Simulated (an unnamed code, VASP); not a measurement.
**SiC (Moissanite 3C) in two plane-wave programs**

Wanted: the spread between two codes on one cell, functional and k mesh. The cell is taken from a series of runs on this material, whose earlier steps may have relaxed, scaled, displaced or heated it; both programs get it as it stands.

Calculated with the unnamed code; plane waves, with VASP 6.6.1 beside it; PBE.

**1. The starting structure**

The structure is tetragonal, space group I-4m2 (No. 119). The conventional cell has a = 3.082 Å, b = 3.082 Å, c = 4.445 Å, α = 90.00°, β = 90.00°, γ = 90.00°. Nearest to Si lie 4 C at 1.90 Å. Nearest to C lie 4 Si at 1.90 Å. Farther neighbours are not listed.

Coordinates:

```cif
data_structure
_symmetry_space_group_name_H-M 'P 1'
_symmetry_Int_Tables_number 1
_cell_length_a 3.1125
_cell_length_b 3.1125
_cell_length_c 3.0816
_cell_angle_alpha 60.329
_cell_angle_beta 60.329
_cell_angle_gamma 59.343
_cell_volume 21.11
loop_
_atom_site_label
_atom_site_type_symbol
_atom_site_fract_x
_atom_site_fract_y
_atom_site_fract_z
_atom_site_occupancy
Si1 Si 0.00000 0.00000 0.00000 1
C2 C 0.75000 0.75000 0.75000 1
```

**2. VASP: single point, PBE, pair 1**

A single point takes one fixed geometry, so differences don't come from the geometry; what else differs is listed under the comparison.

Lines of VASP's logs that name or quote its potential files are left out.

INCAR

```
SYSTEM = SiC
PREC = Accurate
ENCUT = 520
EDIFF = 1E-06
NELM = 120
ISMEAR = 0
SIGMA = 0.01
LREAL = .FALSE.
ALGO = Normal
GGA = PE
NBANDS = 10
LORBIT = 11
LWAVE = .FALSE.
LCHARG = .FALSE.
ISIF = 2
LASPH = .TRUE.
GGA_COMPAT = .FALSE.
EFERMI = MIDGAP
```

POSCAR

```
SiC
1.0
    0.0000000000      2.1790000000      2.2225800000
    2.1790000000      0.0000000000      2.2225800000
    2.1790000000      2.1790000000      0.0000000000
Si C
1 1
Direct
    0.0000000000      0.0000000000      0.0000000000
    0.7500000000      0.7500000000      0.7500000000
```

KPOINTS

```
Automatic mesh
0
Gamma
9 9 9
0 0 0
```

The projector-augmented-wave data sets are Si and C (PBE family, release 64).

On the command line:

```sh
$ mpirun -np 1 vasp_std
```

Numbers of over 12 decimals in the logs are rounded to 6 here.

Log:

```text
[banner, memory and clock lines left out]
running    1 mpi-ranks, on    1 nodes
 distrk:  each k-point on    1 cores,    1 groups
 distr:  one band on    1 cores,    1 groups

 POSCAR found type information on POSCAR SiC
 POSCAR found :  2 types and       2 ions
 LDA part: xc-table for (Slater+PW92), standard interpolation
 POSCAR, INCAR and KPOINTS ok, starting setup
 FFT: planning ... GRIDC
 FFT: planning ... GRID_SOFT
 FFT: planning ... GRID
 WAVECAR not read
 entering main loop
       N       E                     dE             d eps       ncg     rms          rms(c)
DAV:   1     0.424113467779E+01    0.42411E+01   -0.41133E+03  1556   0.685E+02
DAV:   2    -0.161974092575E+02   -0.20439E+02   -0.19447E+02  2032   0.110E+02
DAV:   3    -0.168531034358E+02   -0.65569E+00   -0.65430E+00  1744   0.175E+01
DAV:   4    -0.168561293931E+02   -0.30260E-02   -0.30258E-02  1730   0.148E+00
DAV:   5    -0.168561438437E+02   -0.14451E-04   -0.14450E-04  1730   0.960E-02    0.861E+00
DAV:   6    -0.151074821815E+02    0.17487E+01   -0.67242E+00  1562   0.124E+01    0.379E+00
DAV:   7    -0.150629508504E+02    0.44531E-01   -0.34882E-01  1754   0.367E+00    0.175E+00
DAV:   8    -0.150554470890E+02    0.75038E-02   -0.20201E-02  1548   0.102E+00    0.163E-01
DAV:   9    -0.150555870527E+02   -0.13996E-03   -0.14903E-03  1992   0.234E-01    0.111E-01
DAV:  10    -0.150556977031E+02   -0.11065E-03   -0.21974E-04  1662   0.982E-02    0.243E-02
DAV:  11    -0.150556999936E+02   -0.22905E-05   -0.40304E-05  1700   0.351E-02    0.596E-03
DAV:  12    -0.150557004080E+02   -0.41435E-06   -0.15653E-06   952   0.854E-03
   1 F= -.15055700E+02 E0= -.15055700E+02  d E =0.000000E+00
```

OUTCAR, selected parts (step 2):

```text
ion  position               nearest neighbor table
   1  0.000  0.000  0.000-   2 1.90   2 1.90   2 1.90   2 1.90
   2  0.750  0.750  0.750-   1 1.90   1 1.90   1 1.90   1 1.90

  LATTYP: Found a body centered tetragonal cell.
 ALAT       =     3.0815713524
 C/A-ratio  =     1.4424978336

 Subroutine GETGRP returns: Found  8 space group operations
 (whereof  8 operations were pure point group operations)

The static configuration has the point symmetry D_2d.

 Found     75 irreducible k-points:

   k-points           NKPTS =     75   k-points in BZ     NKDIM =     75   number of bands    NBANDS=     10

   dimension x,y,z NGX =    24 NGY =   24 NGZ =   24
   dimension x,y,z NGXF=    48 NGYF=   48 NGZF=   48

   ENCUT  =  520.0 eV  38.22 Ry    6.18 a.u.   5.79  5.79  5.73*2*pi/ulx,y,z

   NELECT =       8.0000    total number of electrons

 k-points in reciprocal lattice and weights: Automatic mesh
   0.00000000  0.00000000  0.00000000       0.001
   0.11111111  0.00000000  0.00000000       0.011
   0.22222222  0.00000000  0.00000000       0.011
   0.33333333  0.00000000  0.00000000       0.011
   0.44444444  0.00000000  0.00000000       0.011
   0.11111111  0.11111111  0.00000000       0.003
   0.22222222  0.11111111  0.00000000       0.011
   0.33333333  0.11111111  0.00000000       0.011
   0.44444444  0.11111111  0.00000000       0.011
[...]
-0.33333333  0.11111111  0.44444444       0.011
  -0.33333333  0.22222222  0.44444444       0.011

 average (electrostatic) potential at core
       1 -80.6466       2 -45.0623

 E-fermi :   8.6429

 k-point     1 :       0.0000    0.0000    0.0000
  band No.  band energies     occupation
      1      -7.3617      2.00000
      2       7.7960      2.00000
      3       7.9341      2.00000
      4       7.9341      2.00000
      5      13.8862      0.00000
      6      15.0420      0.00000
      7      15.0420      0.00000
      8      15.0941      0.00000
      9      21.9652      0.00000
    ...

 k-point     2 :       0.1111    0.0000    0.0000
  band No.  band energies     occupation
      1      -7.1244      2.00000
      2       6.6760      2.00000
      3       7.6722      2.00000
      4       7.7831      2.00000
      5      14.1778      0.00000
      6      15.3029      0.00000
      7      15.3400      0.00000
      8      15.4542      0.00000
      9      20.9788      0.00000
    ...

 k-point     3 :       0.2222    0.0000    0.0000
  band No.  band energies     occupation
      1      -6.4265      2.00000
      2       4.2709      2.00000
      3       7.2946      2.00000
      4       7.4557      2.00000
      5      13.8058      0.00000
      6      15.6272      0.00000
      7      15.7425      0.00000
      8      16.7651      0.00000
      9      20.6328      0.00000
    ...

  Total        0.0876902      0.0876902     -0.6084885      0.0000000     -0.0000000     -0.0000000
  in kB        6.6567156      6.6567156    -46.1913943      0.0000000     -0.0000000     -0.0000000
  external PRESSURE =     -10.9593211 kB  Pullay stress =       0.0000000 kB

  energy-cutoff  :      520.00
  volume of cell :       21.11
      direct lattice vectors                 reciprocal lattice vectors
     0.000000000  2.179000000  2.222580000    -0.229463056  0.229463056  0.224963781
     2.179000000  0.000000000  2.222580000     0.229463056 -0.229463056  0.224963781
     2.179000000  2.179000000  0.000000000     0.229463056  0.229463056 -0.224963781

 POSITION                                       TOTAL-FORCE (eV/Angst)
 -----------------------------------------------------------------------------------
      0.00000      0.00000      0.00000        -0.000000     -0.000000     -0.000000
      3.26850      3.26850      3.33387         0.000000      0.000000      0.000000
 -----------------------------------------------------------------------------------
    total drift:                               -0.000000     -0.000000     -0.000000

  FREE ENERGIE OF THE ION-ELECTRON SYSTEM (eV)
  ---------------------------------------------------
  free  energy   TOTEN  =       -15.0557004080 eV

  energy  without entropy=      -15.0557004080  energy(sigma->0) =      -15.05570041

 total charge
# of ion       s       p       d       tot
------------------------------------------
    1        0.706   0.957   0.000   1.663
    2        0.835   1.690   0.000   2.525
--------------------------------------------------
tot          1.541   2.647   0.000   4.188

[... 3 further parts left out ...]
```

The run ends at a pressure of -1.10 GPa.

**3. The unnamed code: single point, PBE, pair 1**

The unnamed code runs on its default PAW (the set named soft_2) files.

The same cell, functional and mesh now go to the unnamed code, which takes its cutoff from its data sets.

input.yaml

```yaml
crystal:
  lattice:
    - [0.0, 2.179, 2.22258]
    - [2.179, 0.0, 2.22258]
    - [2.179, 2.179, 0.0]
  atoms:
    - { symbol: Si, position: [0.0, 0.0, 0.0] }
    - { symbol: C, position: [0.75, 0.75, 0.75] }
kpoints:
  mp_grid: { grid: [9, 9, 9] }
scf:
  occupations: { method: fixed }
hamiltonian:
  xc: pbe
  pseudopotentials: { kind: paw }
output:
  optics:
    e_range: [0, 14]
    de: 0.05
    sigma: 0.1
    nscf_kmesh: { grid: [10, 10, 10] }
    bands: { spectra_wanted_up_to: 14 }
```

On the command line:

```sh
$ dft run input.yaml --threads 4 --pin off --max-ram 8192MiB --backend cpu --events-out ev --progress --plain --runs-dir out
```

Log:

```text
Engine: dft, x86_64-unknown-linux-gnu
Pseudopotentials: kind: paw
Pseudopotential: Si, paw, valence charge 4, recommended cutoff 420 eV (normal), Si.paw
Pseudopotential: C, paw, valence charge 4, recommended cutoff 420 eV (normal), C.paw
Functional definition: PBE
  parameter kappa = 0.804
  parameter beta = 0.066725
  exchange = pbe_x(kappa = kappa, mu = beta*pi^2/3)
  correlation = pbe_c(beta = beta)
Crystal: 2 atoms, lattice volume = 21.106 Å³
Basis set: ecut = 420 eV, 411 PW (Γ)
Bands: 8, of which v1, the nominal top of the filled ones, is band 4 counted from 1 (3 counted from 0)
Symmetry: 8 space group operations
Space group: I-4m2 (ITA 119), of the structure as read, at distance tolerance 2.8e-5 Å
k-points: 75 of 729 (time reversal used)
Non-local potential: Si, projectors of the file, l = 0: 2, l = 1: 2, l = 2: 2
Non-local potential: C, projectors of the file, l = 0: 2, l = 1: 2, l = 2: 1
PAW form: soft (Blöchl's): semilocal exchange-correlation on the pseudo side does not see the compensation charge
PAW one-centre angular grid: Si, 110 points (default); XC on 64 Gauss nodes
PAW one-centre angular grid: C, 110 points (default); XC on 64 Gauss nodes
Initial density: superposition of atomic densities (neutral atoms: chi_scale 0, normalization atom), corrected by the library's trained network
Initial wavefunctions: pseudopotential atomic-orbital guess
Functional: x = pbe(κ = 0.804, μ = 0.219515), c = pbe(β = 0.066725)
SCF iter   1: F=—  HF=-887.155119 eV  |F-HF|=—  |Δ(HF+E_count)|=         —  Δρ=2.42e-3  dr2=1.32e-3  ethr=1.77e-3  ⟨swp⟩=4.9  Hψ=4247  notcnv=0  defer=130
preconditioner: auto → none  [insulator: Δε(μ)=1.394 eV  Ē_g=13.855 eV  n_scr=0 (ndim 8)  ℏωp=22.9 eV  f_vac=0.000  ε∞_Penn≈3.7]
SCF iter   2: F=—  HF=-887.154981 eV  |F-HF|=—  |Δ(HF+E_count)|=   1.38e-4  Δρ=9.18e-4  dr2=1.21e-4  ethr=1.66e-5  ⟨swp⟩=2.6  Hψ=1541  notcnv=0  defer=149
SCF iter   3: F=—  HF=-887.154981 eV  |F-HF|=—  |Δ(HF+E_count)|=   1.88e-7  Δρ=3.72e-4  dr2=7.97e-6  ethr=1.51e-6  ⟨swp⟩=2.7  Hψ=902  notcnv=0  defer=116
SCF iter   4: F=—  HF=-887.155007 eV  |F-HF|=—  |Δ(HF+E_count)|=   2.64e-5  Δρ=4.26e-5  dr2=3.42e-7  ethr=9.96e-8  ⟨swp⟩=2.1  Hψ=928  notcnv=0  defer=18
SCF iter   5: F=—  HF=-887.155007 eV  |F-HF|=—  |Δ(HF+E_count)|=   2.63e-8  Δρ=3.74e-6  dr2=2.56e-9  ethr=4.28e-9  ⟨swp⟩=2.1  Hψ=880  notcnv=0
SCF iter   6: F=—  HF=-887.155007 eV  |F-HF|=—  |Δ(HF+E_count)|=   1.07e-9  Δρ=6.85e-7  dr2=9.39e-11  ethr=3.19e-11  ⟨swp⟩=2.6  Hψ=932  notcnv=0
SCF iter   7: F=-887.155007 eV  HF=-887.155007 eV  |F-HF|=4.55e-13  |Δ(HF+E_count)|=  4.26e-11  Δρ=5.43e-8  dr2=5.80e-13  ethr=1.00e-12  ⟨swp⟩=4.0  Hψ=2398  notcnv=0
SCF 1 converged in 7 iterations: F = -887.155007 eV  dr2 = 5.80e-13
  greatest PAW one-centre occupation: 0.643 electrons in one spin orbital (limit 2), on the C atom at site 1 (counted from 0), in its partial waves of l = 0
NSCF: frozen V_eff on 102 k-points
NSCF: frozen V_eff on 1 k-points
[...]
output.optics: what the bands over the 13 summed would add to eps1, eps2 and the energy-loss function is held between a lower and an upper bound (6 Lanczos steps). eps1, eps2 and their loss function (loss_summed_bands) are given on every row as the summed bands alone make them. Along an axis, on a row where the two bounds hold the loss function to about 1 % of the greater of itself and 0.5 % of |1/eps|, its cell (loss_completed) is given, with the completed eps1 and eps2 that it is formed of (a cell that is left empty reads nan in the table and null in the record). The two bounds hold it so along every axis on all 281 rows up to 14.000 eV. [rest of the remark cut]
SCF converged after 7 iterations
Free energy (F): -887.155007 eV
Harris-Foulkes:  -887.155007 eV  (|F-HF|=4.55e-13)
Internal energy: -887.155007 eV  (E = F + TS)
E sigma→0 (E₀):  -887.155007 eV
Fermi energy:    9.280079 eV
--- Per-component energies (eV) ---
  E_band       = 27.136012
  E_kinetic    = 134.653506
  E_local      = -105.579582  (includes V_loc(G=0)·N_el)
  E_nonlocal   = 51.601186
  E_hartree    = 32.242442
  E_xc         = -105.147754
  E_vxc        = -108.907160  (∫ρ·V_xc dr)
  E_paw        = -611.997723  (= ΣΔE_a)
  E_vpaw       = -9.116829  (= ΣTr[D̂ρ^β])
  E_aug_tail   = 0.000012  (compensation charges beyond the density's cutoff)
  E_ewald      = -282.927095
  E_smearing   = -0.000000  (= −TS)
  E_closure    = 0.000000  (closes the sum)
  Σ components = -887.155007   (vs F -887.155007, Δ=0.00e0)
--- Band table (eV; the first three rows and the last of 75) ---
  k-point 0: bands = ["-6.0162", "9.1421", "9.2801", "9.2801", "15.2131", "16.3907", "16.3907", "16.4419"]
  k-point 1: bands = ["-5.7789", "8.0214", "9.0182", "9.1290", "15.5114", "16.6481", "16.6880", "16.7982"]
  k-point 2: bands = ["-5.0809", "5.6161", "8.6406", "8.8017", "15.1453", "16.9733", "17.0893", "18.1015"]
  k-point 74: bands = ["-1.1393", "1.4641", "5.3483", "6.3457", "11.3604", "14.4910", "22.5480", "22.6845"]
```

Wall time 5.9 s (4 threads of Intel Xeon at 2.70GHz, shared host); peak memory 0.49 GiB.

In the SCF lines HF is the Harris–Foulkes energy and dr2 the Hartree energy of the density residual, in eV; the loop may stop once dr2 is under the threshold and the program's other checks hold. Hψ counts applications of the Hamiltonian.

**4. Comparison**

Known differences besides the potentials themselves: fixed occupations in the unnamed code, narrow Gaussian smearing in VASP; the cutoff is 420 eV in the unnamed code and 520 eV in VASP. Total energies have different zeros and are not compared.

Both answers:

```
              quantity  unnamed  VASP  difference
gap on the k mesh (eV)   1.420  1.418      +0.002
```

A gap on the mesh is an upper bound, since the band edges may lie between its points.

**5. The unnamed code: single point, PBE, pair 2**

With cell and atoms fixed, the geometry can't cause a difference; cores, projectors, grids and the points listed under the comparison can. The cell compared in this pair holds 21.31 Å³, against 21.11 Å³ for the pair before.

The cell is taken from a series of runs on this material, whose earlier steps may have relaxed, scaled, displaced or heated it; both programs get it as it stands.

input.yaml: that of step 3 with these lines changed.

```diff
@@ -2,4 +2,4 @@
   lattice:
-    - [0.0, 2.179, 2.22258]
-    - [2.179, 0.0, 2.22258]
+    - [0.0, 2.179, 2.24437]
+    - [2.179, 0.0, 2.24437]
     - [2.179, 2.179, 0.0]
```

Log:

```text
[...]
Crystal: 2 atoms, lattice volume = 21.313 Å³
Basis set: ecut = 420 eV, 411 PW (Γ)
Bands: 8, of which v1, the nominal top of the filled ones, is band 4 counted from 1 (3 counted from 0)
[... 1 set-up line as in the run before ...]
[...]
k-points: 75 of 729 (time reversal used)
[...]
SCF iter   1: F=—  HF=-887.146759 eV  |F-HF|=—  |Δ(HF+E_count)|=         —  Δρ=2.51e-3  dr2=1.47e-3  ethr=1.77e-3  ⟨swp⟩=4.8  Hψ=4242  notcnv=0  defer=130
[...]
SCF iter   7: F=-887.146602 eV  HF=-887.146602 eV  |F-HF|=0.00e0  |Δ(HF+E_count)|=  4.18e-11  Δρ=5.74e-8  dr2=6.58e-13  ethr=1.00e-12  ⟨swp⟩=4.0  Hψ=2442  notcnv=0
SCF 1 converged in 7 iterations: F = -887.146602 eV  dr2 = 6.58e-13
[...]
NSCF: frozen V_eff on 102 k-points
[...]
SCF converged after 7 iterations
Free energy (F): -887.146602 eV
[...]
Internal energy: -887.146602 eV  (E = F + TS)
E sigma→0 (E₀):  -887.146602 eV
Fermi energy:    9.184964 eV
[...]
--- Band table (eV; the first three rows and the last of 75) ---
[...]
```

Elapsed: 5.9 s, on 4 threads of Intel Xeon at 2.70GHz, shared host; peak memory 0.49 GiB.

**6. VASP: single point, PBE, pair 2**

The same cell, functional and mesh now go to VASP, with its own data sets.

INCAR is that of step 2.

POSCAR

```
SiC
1.0
    0.0000000000      2.1790000000      2.2443700000
    2.1790000000      0.0000000000      2.2443700000
    2.1790000000      2.1790000000      0.0000000000
Si C
1 1
Direct
    0.0000000000      0.0000000000      0.0000000000
    0.7500000000      0.7500000000      0.7500000000
```

KPOINTS is that of step 2.

On the command line:

```sh
$ mpirun -np 1 vasp_std
```

Log:

```text
[... set-up lines as in an earlier step ...]
 entering main loop
       N       E                     dE             d eps       ncg     rms          rms(c)
DAV:   1     0.440225729833E+01    0.44023E+01   -0.39383E+03  1548   0.669E+02
DAV:   2    -0.161788279655E+02   -0.20581E+02   -0.19602E+02  1996   0.112E+02
DAV:   3    -0.168185466224E+02   -0.63972E+00   -0.63873E+00  1772   0.176E+01
DAV:   4    -0.168211559145E+02   -0.26093E-02   -0.26091E-02  1720   0.142E+00
[...]
DAV:  10    -0.150472979144E+02   -0.11264E-03   -0.22802E-04  1658   0.995E-02    0.245E-02
DAV:  11    -0.150473002598E+02   -0.23453E-05   -0.42361E-05  1704   0.357E-02    0.608E-03
DAV:  12    -0.150473006880E+02   -0.42819E-06   -0.16442E-06   960   0.872E-03
   1 F= -.15047301E+02 E0= -.15047301E+02  d E =0.000000E+00
```

Parts of OUTCAR (step 6):

```text
  Total       -0.0590163     -0.0590163     -1.1257882      0.0000000      0.0000000      0.0000000
  in kB       -4.4365329     -4.4365329    -84.6307815      0.0000000      0.0000000      0.0000000
  external PRESSURE =     -31.1679491 kB  Pullay stress =       0.0000000 kB

 POSITION                                       TOTAL-FORCE (eV/Angst)
 -----------------------------------------------------------------------------------
      0.00000      0.00000      0.00000         0.000000      0.000000      0.000000
      3.26850      3.26850      3.36655        -0.000000      0.000000     -0.000000
 -----------------------------------------------------------------------------------
    total drift:                               -0.000000     -0.000000     -0.000000

  FREE ENERGIE OF THE ION-ELECTRON SYSTEM (eV)
  ---------------------------------------------------
  free  energy   TOTEN  =       -15.0473006880 eV

  energy  without entropy=      -15.0473006880  energy(sigma->0) =      -15.04730069

[... 1 part as in an earlier step ...]

[... 2 further parts left out ...]
[key lines of the parts left out:]
E-fermi :   8.5401
```

The run ends at a pressure of -3.12 GPa.

**7. Side by side**

Compared:

```
              quantity  unnamed  VASP  difference
gap on the k mesh (eV)   1.378  1.376      +0.002
```

A gap on the mesh is an upper bound, since the band edges may lie between its points.

**8. What came out**

| Item | Value |
| --- | --- |
| difference in gap on the k mesh (single point, PBE, pair 1) | 0.0020 eV |
| difference in gap on the k mesh (single point, PBE, pair 2) | 0.0018 eV |

The difference in gap on the k mesh is 0.0020 eV (single point, PBE, pair 1), within the 0.08 eV picked in this series as the mark of a large difference. Such differences can come from data sets, numerical settings and the points named under the comparisons, not from the functional's error against experiment.

[Lines on the potential files, build, host, timing and source positions are cut from VASP's logs without a mark.]

[Logs are printed without paths, hosts, clocks, repeated set-up lines and the standing remarks that a program may print on its own settings, such as how far it seeks lower states.]

[Hosts, paths, dates, database ids (printed as entryN), source tags and the programs' standing remarks are cut or masked in the printed files.]

[VASP runs that did not converge can be left out without a line of their own.]
